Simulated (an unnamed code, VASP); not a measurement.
# HgBr2: VASP beside the unnamed code, part 2 of 2

One calculation is typed for both programs; each brings its own data sets and cutoff. How far apart do they land?  The structure shown is the end of the VASP relaxation below.

VASP 6.6.1 and the unnamed code.

So far: Starting point; VASP: relaxation, r2SCAN.

### Step 3. The unnamed code: single point, r2SCAN

Level of this step: the unnamed code beside VASP: Kohn-Sham DFT, plane waves, r2SCAN (unnamed code).

The unnamed code runs on its default PAW (the set named soft_2) files.

The same cell, functional, mesh and smearing now go to the unnamed code, which takes its cutoff from its data sets.

Input file input.yaml:

```yaml
crystal:
  lattice:
    - [7.18384229, 0.0, 0.0]
    - [-3.59192114, 6.22138992, 0.0]
    - [0.0, 0.0, 18.16864891]
  atoms:
    - { symbol: Br, position: [0.00019145, 0.66646975, 0.58558563] }
    - { symbol: Br, position: [0.6662783, 0.99980855, 0.58558563] }
    - { symbol: Br, position: [0.33353025, 0.3337217, 0.58558563] }
    - { symbol: Br, position: [0.99953019, 0.33271693, 0.4144303] }
    - { symbol: Br, position: [0.66728307, 0.66681326, 0.4144303] }
    - { symbol: Br, position: [0.33318674, 0.00046981, 0.4144303] }
    - { symbol: Hg, position: [0.66666667, 0.33333333, 0.49959104] }
    - { symbol: Hg, position: [0.33333333, 0.66666667, 0.49995125] }
    - { symbol: Hg, position: [0.0, 0.0, 0.50030602] }
hamiltonian:
  xc: r2scan
  pseudopotentials: { kind: paw }
kpoints:
  mp_grid: { grid: [6, 6, 1] }
scf:
  occupations: { method: gaussian, width: 0.05 }
  n_extra_bands: 6
efield:
  axis: 3
  dipole_correction: true
  ramp_width: 0.04
output:
  forces: true
  eigenvalues: true
```

Command:

```console
> dft run input.yaml --threads 4 --pin off --max-ram 9216MiB --backend cpu --events-out ev --progress --plain --runs-dir out
```

Numbers of over 12 decimals in the logs are rounded to 6 here.

The log of the run:

```text
scf.n_extra_bands = 6 over 51 filled bands (N_el = 102.0): the run solves 57 bands
Engine: dft, aarch64-unknown-linux-gnu
Pseudopotentials: kind: paw
Pseudopotential: Br, paw, valence charge 7, recommended cutoff 500 eV (meta_gga), Br.paw
Pseudopotential: Hg, paw, valence charge 20, recommended cutoff 500 eV (meta_gga), Hg.paw
Functional definition: r2SCAN
  parameter k0 = 0.174
  parameter k1 = 0.065
  parameter a1 = 4.9479
  exchange = r2scan_x(k0 = k0, k1 = k1, a1 = a1)
  correlation = r2scan_c
Crystal: 9 atoms, lattice volume = 812.020 Å³
Basis set: ecut = 500 eV, 20521 PW (Γ), exchange–correlation on 216×216×540 points (64 copies of the dense FFT grid, shifted against one another)
Bands: 57, of which v1, the nominal top of the filled ones, is band 51 counted from 1 (50 counted from 0)
Symmetry: 3 space group operations
Space group: P3 (ITA 143), of the structure as read, at distance tolerance 9.3e-5 Å
k-points: 8 of 36 (time reversal used)
Non-local potential: Br, projectors of the file, l = 0: 2, l = 1: 2, l = 2: 2
Non-local potential: Hg, projectors of the file, l = 0: 3, l = 1: 2, l = 2: 2, l = 3: 1
PAW form: soft (Blöchl's): semilocal exchange-correlation on the pseudo side does not see the compensation charge
PAW frozen core: Br, regenerated for the run's functional (the file was generated under x = pbe(κ = 0.804, μ = 0.219515), c = pbe(β = 0.066725))
PAW frozen core: Hg, regenerated for the run's functional (the file was generated under x = pbe(κ = 0.804, μ = 0.219515), c = pbe(β = 0.066725))
PAW one-centre angular grid: Br, 302 points (default); XC on 160 Gauss nodes
PAW one-centre angular grid: Hg, 590 points (default); XC on 160 Gauss nodes
Initial density: superposition of atomic densities (neutral atoms: chi_scale 0, normalization atom), corrected by the library's trained network
Initial wavefunctions: pseudopotential atomic-orbital guess
Functional: x = r2scan, c = r2scan; τ floored in thin density (d = 2e-4 eV/Å³)
SCF iter   1: F=—  HF=-58245.237184 eV  |F-HF|=—  |Δ(HF+E_count)|=         —  Δρ=3.34e-3  dr2=9.12e-2  dr2_τ=1.20e-1  ethr=1.77e-3  p=-0.001 e·Å  D=-2.77e-4 V/Å  ΔV_dip=0.01 eV  dr2_dipole=2.23e-7  V_vac-E_F(+/−)=6.21/6.21 eV  ⟨swp⟩=13.6  Hψ=2361  notcnv=0
efield: sawtooth ramp at fractional position 0.9800 (placed from the atoms, in the widest stretch of the axis that holds none; the zero of the levels goes with the place), width 0.0400; the density the first Hamiltonian is built on has a dipole p = -0.001 e·Å; the dipole correction subtracts the counter field D = -2.77e-4 V/Å, which shifts the + side's vacuum level by +0.01 eV against the − side's; the planar-averaged density in the ramp window peaks in size at 1.1e-5 e/Å³
preconditioner: auto → Resta (q_TF=auto, 1.931 Å⁻¹)  ε∞=2.4  [insulator: Δε(μ)=2.486 eV  Ē_g=9.838 eV  σ=0.050 eV  W_gap=1.00  n_scr=94 (ndim 8)  ℏωp=11.5 eV  f_vac=0.651  D(μ)=0.00/eV (n_scr^D=0)  ε∞_Penn≈2.4  vacuum switching on, ρ_ref=7.0e-3 e/Å³]
SCF iter   2: F=—  HF=-58245.249733 eV  |F-HF|=—  |Δ(HF+E_count)|=   1.25e-2  Δρ=1.46e-3  dr2=8.82e-3  dr2_τ=2.38e-3  ethr=8.94e-5  p=-0.002 e·Å  D=-3.42e-4 V/Å  ΔV_dip=0.01 eV  dr2_dipole=1.11e-7  V_vac-E_F(+/−)=6.20/6.20 eV  ⟨swp⟩=2.0  Hψ=892  notcnv=0  defer=12
SCF iter   3: F=—  HF=-58245.253316 eV  |F-HF|=—  |Δ(HF+E_count)|=   3.58e-3  Δρ=4.84e-4  dr2=1.43e-3  dr2_τ=1.31e-4  ethr=8.65e-6  p=-0.001 e·Å  D=-2.54e-4 V/Å  ΔV_dip=0.00 eV  dr2_dipole=2.29e-7  V_vac-E_F(+/−)=6.17/6.17 eV  ⟨swp⟩=2.8  Hψ=861  notcnv=0  defer=12
SCF iter   4: F=—  HF=-58245.253688 eV  |F-HF|=—  |Δ(HF+E_count)|=   3.72e-4  Δρ=8.59e-5  dr2=4.87e-5  dr2_τ=1.46e-5  ethr=1.40e-6  p=-0.002 e·Å  D=-3.60e-4 V/Å  ΔV_dip=0.01 eV  dr2_dipole=2.80e-7  V_vac-E_F(+/−)=6.17/6.16 eV  ⟨swp⟩=2.0  Hψ=592  notcnv=0  defer=12
SCF iter   5: F=—  HF=-58245.254045 eV  |F-HF|=—  |Δ(HF+E_count)|=   3.57e-4  Δρ=2.74e-5  dr2=3.97e-6  dr2_τ=3.71e-7  ethr=4.78e-8  p=-0.001 e·Å  D=-2.65e-4 V/Å  ΔV_dip=0.00 eV  dr2_dipole=1.24e-7  V_vac-E_F(+/−)=6.16/6.16 eV  ⟨swp⟩=2.0  Hψ=756  notcnv=0  defer=12
SCF iter   6: F=—  HF=-58245.254057 eV  |F-HF|=—  |Δ(HF+E_count)|=   1.14e-5  Δρ=9.38e-6  dr2=3.49e-6  dr2_τ=1.15e-7  ethr=3.89e-9  p=-0.002 e·Å  D=-4.02e-4 V/Å  ΔV_dip=0.01 eV  dr2_dipole=8.68e-7  V_vac-E_F(+/−)=6.16/6.16 eV  ⟨swp⟩=2.1  Hψ=820  notcnv=0  defer=12
SCF iter   7: F=-58245.254056 eV  HF=-58245.254056 eV  |F-HF|=1.44e-7  |Δ(HF+E_count)|=   3.12e-7  Δρ=2.61e-6  dr2=8.62e-8  dr2_τ=1.11e-8  ethr=9.80e-11  p=-0.001 e·Å  D=-2.98e-4 V/Å  ΔV_dip=0.01 eV  dr2_dipole=2.76e-9  V_vac-E_F(+/−)=6.16/6.16 eV  ⟨swp⟩=12.5  Hψ=2289  notcnv=0
SCF 1 converged in 7 iterations: F = -58245.254056 eV  dr2 = 8.62e-8
  greatest PAW one-centre occupation: 1.001 electrons in one spin orbital (limit 2), on the Hg atom at site 6 (counted from 0), in its partial waves of l = 1
SCF converged after 7 iterations
Free energy (F): -58245.254056 eV
Harris-Foulkes:  -58245.254056 eV  (|F-HF|=1.44e-7)
Internal energy: -58245.254056 eV  (E = F + TS)
E sigma→0 (E₀):  -58245.254056 eV
Fermi energy:    -2.335820 eV
Dipole field:    D = -0.000333 V/Å  (p = -0.001493 e·Å, saw-weighted, corrected)
Work function:   Φ+ = 6.1624 eV   Φ− = 6.1563 eV
Levels:          The Fermi level and band energies are counted from a zero that moves with the ramp; work functions are not
--- Per-component energies (eV) ---
  E_band       = -2573.917339
  E_kinetic    = 2603.061452
  E_local      = -50532.078223  (includes V_loc(G=0)·N_el)
  E_nonlocal   = 650.715070
  E_hartree    = 23798.721278
  E_xc         = -2118.575805
  E_vxc        = -1541.407137  (∫ρ·V_xc dr)
  E_paw        = -43538.298515  (= ΣΔE_a)
  E_vpaw       = -1445.554591  (= ΣTr[D̂ρ^β])
  E_aug_tail   = 0.001144  (compensation charges beyond the density's cutoff)
  E_vtau       = 93.916879  (kinetic-family band-sum trace: ∫τ·v_τ [+ j·A + Jᵃ·Aᵃ] dr)
  E_efield     = 0.000000  (sawtooth field / dipole correction)
  E_vefield    = -0.000021  (∫n·V_field dr)
  E_ewald      = 10892.595488
  E_core_change = -1.395945  (= ΣΔE_core)
  E_smearing   = -0.000000  (= −TS)
  E_closure    = -0.000000  (closes the sum)
  Σ components = -58245.254056   (vs F -58245.254056, Δ=0.00e0)
--- Forces (eV/Å), atoms counted from 1 ---
  atom   1  Br    -0.00357622    -0.00085211    -0.04628340
  atom   2  Br     0.00105016     0.00352315    -0.04628340
  atom   3  Br     0.00252606    -0.00267104    -0.04628340
  atom   4  Br     0.00807978     0.00909531     0.03975104
  atom   5  Br    -0.01191665     0.00244964     0.03975104
  atom   6  Br     0.00383688    -0.01154495     0.03975104
  atom   7  Hg    -0.00000000     0.00000000     0.01417193
  atom   8  Hg     0.00000000    -0.00000000    -0.00053423
  atom   9  Hg     0.00000000    -0.00000000     0.00580558
  max |Σ_I F_I| component: 1.54e-4 eV/Å
--- Band table (eV; the first three rows and the last of 8) ---
  k-point 0: bands = [... 47 lower, -3.9091, -3.9091, -3.5673, -3.5673, -1.1050, -0.3163, -0.3117, 2.1161, ... 2 higher]
  k-point 1: bands = [... 47 lower, -3.8230, -3.8076, -3.7619, -3.6010, -0.9049, -0.3990, -0.3505, 2.4377, ... 2 higher]
  k-point 2: bands = [... 47 lower, -3.7882, -3.7863, -3.7814, -3.7290, -0.6377, -0.5681, -0.3838, 3.1516, ... 2 higher]
  k-point 7: bands = [... 47 lower, -3.9245, -3.6487, -3.6484, -3.6474, -0.5836, -0.5771, -0.5756, 2.9871, ... 2 higher]
```

Wall time 26 s (4 threads of Arm Neoverse V1, shared host); peak memory 2.7 GiB; 97 s of CPU time.

### Step 4. Side by side

Known differences besides the PAW data sets themselves: VASP keeps PBE cores, the unnamed code makes them for the functional; the data sets hold 102 valence electrons in the unnamed code (default PAW (the set named soft_2) files) and 78 in VASP; the cutoff is 500 eV in the unnamed code and 300 eV in VASP (PREC = Normal). Total energies have different zeros and are not compared.

The two programs side by side:

```tsv
quantity	unnamed code	VASP	difference
gap on the k mesh (eV)	2.462	2.441	+0.021
```

At this near-relaxed geometry the largest component of a force difference is 39 meV/Å.

### Step 5. Looking for the cause

The difference is large enough to ask for its cause, so further runs change the set-up of one program at a time, as the table lists.

```tsv
run	r.m.s. force difference (meV/Å)
as above	19
cores kept as stored, as VASP does	20
The unnamed code's larger PAW set (cutoff 1000 eV)	18
norm-conserving potentials (cutoff 980 eV)	18
```

Wall times of the further runs, in the table's order: the unnamed code 27 s, the unnamed code 2.1 min and the unnamed code 75 s, on 4 threads of Arm Neoverse V1, shared host.

### Step 6. VASP: band structure, r2SCAN

The same path points are solved in both programs, so levels can be compared one by one.

Input file INCAR:

```
SYSTEM = HgBr2
PREC = Normal
ENCUT = 300
EDIFF = 1E-06
NELM = 120
ISMEAR = 0
SIGMA = 0.05
LREAL = .FALSE.
ALGO = Normal
METAGGA = R2SCAN
LASPH = .TRUE.
NBANDS = 61
LORBIT = 11
LWAVE = .FALSE.
LCHARG = .TRUE.
IDIPOL = 3
LDIPOL = .TRUE.
DIPOL = 0.5 0.5 0.5
LVHAR = .TRUE.
LVACPOTAV = .TRUE.
LELF = .TRUE.
NEDOS = 1500
```

Input file POSCAR:

```
HgBr2
1.0
    7.1838422870      0.0000000000      0.0000000000
   -3.5919211430      6.2213899170      0.0000000000
    0.0000000000      0.0000000000     18.1686489108
Br Hg
6 3
Direct
    0.0001914513      0.6664697492      0.5855856277
    0.6662782989      0.9998085487      0.5855856277
    0.3335302508      0.3337217011      0.5855856277
    0.9995301938      0.3327169289      0.4144303031
    0.6672830711      0.6668132638      0.4144303031
    0.3331867362      0.0004698062      0.4144303031
    0.6666666670      0.3333333330      0.4995910440
    0.3333333330      0.6666666670      0.4999512481
    0.0000000000      0.0000000000      0.5003060185
```

Input file KPOINTS:

```
Automatic mesh
0
Gamma
6 6 1
0 0 0
```

Input file KPOINTS_OPT:

```
Line mode
14
Line-mode
Reciprocal
  0.00000000   0.00000000   0.00000000 GAMMA
  0.50000000   0.00000000   0.00000000 M

  0.50000000   0.00000000   0.00000000 M
  0.33333333   0.33333333   0.00000000 K

  0.33333333   0.33333333   0.00000000 K
  0.00000000   0.00000000   0.00000000 GAMMA
```

Potentials, in the order of the species: Br and Hg (PBE family, release 64).

Command:

```console
> mpirun -np 4 vasp_std
```

The log of the run:

```text
[banner, memory and clock lines left out]
running    4 mpi-ranks, on    1 nodes
[...]
[... a notice as in an earlier step ...]

 LDA part: xc-table for (None), standard interpolation
|                                                                             |
|           W    W    AA    RRRRR   N    N  II  N    N   GGGG   !!!           |
|           W    W   A  A   R    R  NN   N  II  NN   N  G    G  !!!           |
|           W    W  A    A  R    R  N N  N  II  N N  N  G       !!!           |
|           W WW W  AAAAAA  RRRRR   N  N N  II  N  N N  G  GGG   !            |
|           WW  WW  A    A  R   R   N   NN  II  N   NN  G    G                |
|           W    W  A    A  R    R  N    N  II  N    N   GGGG   !!!           |
|                                                                             |
|     The number of bands has been changed from the values supplied in        |
|     The orbitals not found in the WAVECAR file will be initialized with     |
|     random numbers, which is usually adequate. For correlated               |
[...]
|     workfunction values.                                                    |
|                                                                             |

   1 F= -.23212709E+03 E0= -.23212709E+03  d E =-.727893E-11
 Start KPOINTS_OPT (optional k-point list driver)
k-point batch [1-8\42]
       N       E                     dE             ncg
DAV:   1    -0.178480789167E+04   -0.35540E+04     1056
DAV:   2    -0.574848235726E+04   -0.39637E+04     1328
DAV:   3    -0.621117846322E+04   -0.46270E+03     1216
DAV:   4    -0.621933220861E+04   -0.81537E+01     1256
DAV:   5    -0.621940940694E+04   -0.77198E-01     1224
DAV:   6    -0.621941067937E+04   -0.12724E-02     1248
DAV:   7    -0.621941070832E+04   -0.28946E-04     1224
DAV:   8    -0.621941070903E+04   -0.71041E-06     1008
[...]
k-point batch [41-42\42]
       N       E                     dE             ncg
DAV:   1     0.153205006191E+04   -0.87649E+03      272
DAV:   2     0.605503516994E+03   -0.92655E+03      344
DAV:   3     0.500651255806E+03   -0.10485E+03      304
DAV:   4     0.498943174033E+03   -0.17081E+01      336
DAV:   5     0.498926885351E+03   -0.16289E-01      288
DAV:   6     0.498926624541E+03   -0.26081E-03      320
DAV:   7     0.498926618687E+03   -0.58533E-05      296
DAV:   8     0.498926618544E+03   -0.14283E-06      256
```

OUTCAR, selected parts (step 6):

```text
  Total       -2.0188403     -2.0188403     -0.4771762      0.0000003      0.0000000      0.0000000
  in kB       -3.9833247     -3.9833247     -0.9415048      0.0000007      0.0000000      0.0000000
  external PRESSURE =      -2.9693847 kB  Pullay stress =       0.0000000 kB

 POSITION                                       TOTAL-FORCE (eV/Angst)
 -----------------------------------------------------------------------------------
     -2.39253      4.14637     10.63930        -0.003795     -0.001203     -0.006982
      1.19520      6.22020     10.63930         0.000855      0.003888     -0.006982
      1.19733      2.07621     10.63930         0.002939     -0.002685     -0.006982
      5.98537      2.06996      7.52964         0.008571      0.009227      0.000387
      2.39852      4.14851      7.52964        -0.012276      0.002809      0.000387
      2.39187      0.00292      7.52964         0.003706     -0.012036      0.000387
      3.59192      2.07380      9.07689        -0.000000     -0.000000      0.014005
     -0.00000      4.14759      9.08344        -0.000000     -0.000000     -0.001069
      0.00000      0.00000      9.08988        -0.000000     -0.000000      0.006849
 -----------------------------------------------------------------------------------
    total drift:                               -0.000008      0.000015     -0.000068

  FREE ENERGIE OF THE ION-ELECTRON SYSTEM (eV)
  ---------------------------------------------------
  free  energy   TOTEN  =      -232.1270918607 eV

  energy  without entropy=     -232.1270918607  energy(sigma->0) =     -232.12709186

[... 1 part as in an earlier step ...]

[... 2 further parts left out ...]
[key lines of the parts left out:]
E-fermi :  -4.8784
```

Within 0.02 Å the cell has space group P-3m1; at a tight tolerance a small distortion makes it P3.

### Step 7. The unnamed code: band structure, r2SCAN

The same cell, functional, mesh and smearing now go to the unnamed code, which takes its cutoff from its data sets.

Input file input.yaml:

```yaml
crystal:
  lattice:
    - [7.183842287, 0.0, 0.0]
    - [-3.591921143, 6.221389917, 0.0]
    - [0.0, 0.0, 18.1686489108]
  atoms:
    - { symbol: Br, position: [0.0001914513, 0.6664697492, 0.5855856277] }
    - { symbol: Br, position: [0.6662782989, 0.9998085487, 0.5855856277] }
    - { symbol: Br, position: [0.3335302508, 0.3337217011, 0.5855856277] }
    - { symbol: Br, position: [0.9995301938, 0.3327169289, 0.4144303031] }
    - { symbol: Br, position: [0.6672830711, 0.6668132638, 0.4144303031] }
    - { symbol: Br, position: [0.3331867362, 0.0004698062, 0.4144303031] }
    - { symbol: Hg, position: [0.666666667, 0.333333333, 0.499591044] }
    - { symbol: Hg, position: [0.333333333, 0.666666667, 0.4999512481] }
    - { symbol: Hg, position: [0.0, 0.0, 0.5003060185] }
hamiltonian:
  xc: r2scan
  pseudopotentials: { kind: paw }
kpoints:
  mp_grid: { grid: [6, 6, 1] }
  band_path:
    path:
      - [0.0, 0.0, 0.0]
      - [0.03846, 0.0, 0.0]
      - [0.07692, 0.0, 0.0]
      - [0.15385, 0.0, 0.0]
      - [0.19231, 0.0, 0.0]
      - [0.26923, 0.0, 0.0]
      - [0.30769, 0.0, 0.0]
      - [0.34615, 0.0, 0.0]
      - [0.42308, 0.0, 0.0]
      - [0.46154, 0.0, 0.0]
      - [0.5, 0.0, 0.0]
      - [0.48718, 0.02564, 0.0]
      - [0.47436, 0.05128, 0.0]
      - [0.44872, 0.10256, 0.0]
      - [0.4359, 0.12821, 0.0]
      - [0.41026, 0.17949, 0.0]
      - [0.39744, 0.20513, 0.0]
      - [0.37179, 0.25641, 0.0]
      - [0.35897, 0.28205, 0.0]
      - [0.34615, 0.30769, 0.0]
      - [0.33333, 0.33333, 0.0]
      - [0.30769, 0.30769, 0.0]
      - [0.25641, 0.25641, 0.0]
      - [0.23077, 0.23077, 0.0]
      - [0.20513, 0.20513, 0.0]
      - [0.15385, 0.15385, 0.0]
      - [0.12821, 0.12821, 0.0]
      - [0.07692, 0.07692, 0.0]
      - [0.05128, 0.05128, 0.0]
      - [0.0, 0.0, 0.0]
    npoints: 1
scf:
  occupations: { method: gaussian, width: 0.05 }
  n_extra_bands: 10
efield:
  axis: 3
  dipole_correction: true
  ramp_width: 0.04
output:
  forces: true
  eigenvalues: true
```

Command:

```console
> dft run input.yaml --threads 4 --pin off --max-ram 9216MiB --backend cpu --events-out ev --progress --plain --runs-dir out
```

The log of the run:

```text
[...]
Crystal: 9 atoms, lattice volume = 812.020 Å³
Basis set: ecut = 500 eV, 20521 PW (Γ), exchange–correlation on 216×216×540 points (64 copies of the dense FFT grid, shifted against one another)
Bands: 61, of which v1, the nominal top of the filled ones, is band 51 counted from 1 (50 counted from 0)
Symmetry: 3 space group operations
[...]
k-point 1: bands = [... 47 lower, -3.8229, -3.8075, -3.7618, -3.6009, -0.9049, -0.3989, -0.3505, 2.4378, ... 6 higher]
  k-point 2: bands = [... 47 lower, -3.7882, -3.7862, -3.7814, -3.7289, -0.6377, -0.5680, -0.3837, 3.1517, ... 6 higher]
  k-point 7: bands = [... 47 lower, -3.9244, -3.6486, -3.6484, -3.6473, -0.5835, -0.5770, -0.5755, 2.9872, ... 6 higher]
[key lines of the parts left out:]
SCF converged after 7 iterations
Free energy (F): -58245.254056 eV
Fermi energy:    -2.335765 eV
Dipole field:    D = -0.000345 V/Å  (p = -0.001547 e·Å, saw-weighted, corrected)
Work function:   Φ+ = 6.1624 eV   Φ− = 6.1562 eV
```

The job ended after 63 s (4 threads; peak memory 3.2 GiB).

### Step 8. Side by side

Compared:

```tsv
quantity	unnamed code	VASP	difference
gap over the path points (eV)	2.462	2.441	+0.021
```

Levels at points of the path, from each program's valence-band top (eV; 4 filled, then empty):

```tsv
k (reciprocal lattice)	unnamed code	VASP
0.000 0.000 0.000	-0.34 -0.34 0.00 0.00 2.46 3.25 3.26	-0.34 -0.34 0.00 0.00 2.44 3.23 3.23
0.038 0.000 0.000	-0.32 -0.32 -0.01 0.00 2.48 3.25 3.25	-0.32 -0.32 -0.01 0.00 2.45 3.23 3.23
0.077 0.000 0.000	-0.30 -0.29 -0.05 -0.01 2.51 3.24 3.24	-0.30 -0.29 -0.05 -0.01 2.49 3.21 3.22
0.154 0.000 0.000	-0.26 -0.25 -0.17 -0.03 2.64 3.18 3.22	-0.26 -0.24 -0.17 -0.03 2.62 3.16 3.20
0.192 0.000 0.000	-0.25 -0.24 -0.23 -0.05 2.72 3.14 3.21	-0.25 -0.24 -0.23 -0.05 2.70 3.12 3.19
0.269 0.000 0.000	-0.30 -0.23 -0.21 -0.10 2.88 3.03 3.19	-0.29 -0.23 -0.21 -0.10 2.86 3.01 3.17
0.308 0.000 0.000	-0.25 -0.22 -0.21 -0.14 2.96 2.97 3.19	-0.25 -0.22 -0.21 -0.14 2.93 2.95 3.17
0.346 0.000 0.000	-0.22 -0.22 -0.20 -0.17 2.91 3.02 3.18	-0.22 -0.22 -0.20 -0.17 2.89 3.00 3.16
0.423 0.000 0.000	-0.26 -0.26 -0.22 -0.11 2.82 3.11 3.17	-0.26 -0.26 -0.22 -0.11 2.80 3.09 3.15
0.462 0.000 0.000	-0.30 -0.28 -0.22 -0.09 2.79 3.14 3.17	-0.30 -0.28 -0.22 -0.09 2.77 3.12 3.15
```

At this near-relaxed geometry the largest component of a force difference is 39 meV/Å. Among the levels compared (up to four filled and three empty ones at each point), filled levels agree within 2 meV and empty ones within 22 meV.

### Step 9. Looking for the cause

The difference is large enough to ask for its cause, so further runs change the set-up of one program at a time, as the table lists.

```tsv
run	r.m.s. force difference (meV/Å)
as above	19
cores kept as stored, as VASP does	20
norm-conserving potentials (cutoff 980 eV)	18
```

Wall times of the further runs, in the table's order: the unnamed code 64 s and the unnamed code 3.2 min, on 4 threads of Arm Neoverse V1, shared host.

### Step 10. What came out

| Quantity | Value |
| --- | --- |
| r.m.s. force difference (single point, r2SCAN) | 19 meV/Å |
| r.m.s. force difference (band structure, r2SCAN) | 19 meV/Å |

**Reading.** The r.m.s. force difference is 19 meV/Å (band structure, r2SCAN), beyond the 12 meV/Å picked in this series as the mark of a large difference. For single point, r2SCAN: no further run halves the r.m.s. force difference; only the unnamed code's side was varied, and the unnamed code's runs with other potentials lie closer to each other than to VASP, which for this quantity points to VASP's side; this was not tested here. For band structure, r2SCAN: no further run halves the r.m.s. force difference; only the unnamed code's side was varied. 1 further run on this material is not shown. How closely two codes agree says nothing of how well the functional describes the real material.

[Lines on the potential files, build, host, timing and source positions are cut from VASP's logs without a mark.]

[Logs are printed without paths, hosts, clocks, repeated set-up lines and the standing remarks that a program may print on its own settings, such as how far it seeks lower states.]

[Hosts, paths, dates, database ids (printed as entryN), source tags and the programs' standing remarks are cut or masked in the printed files.]
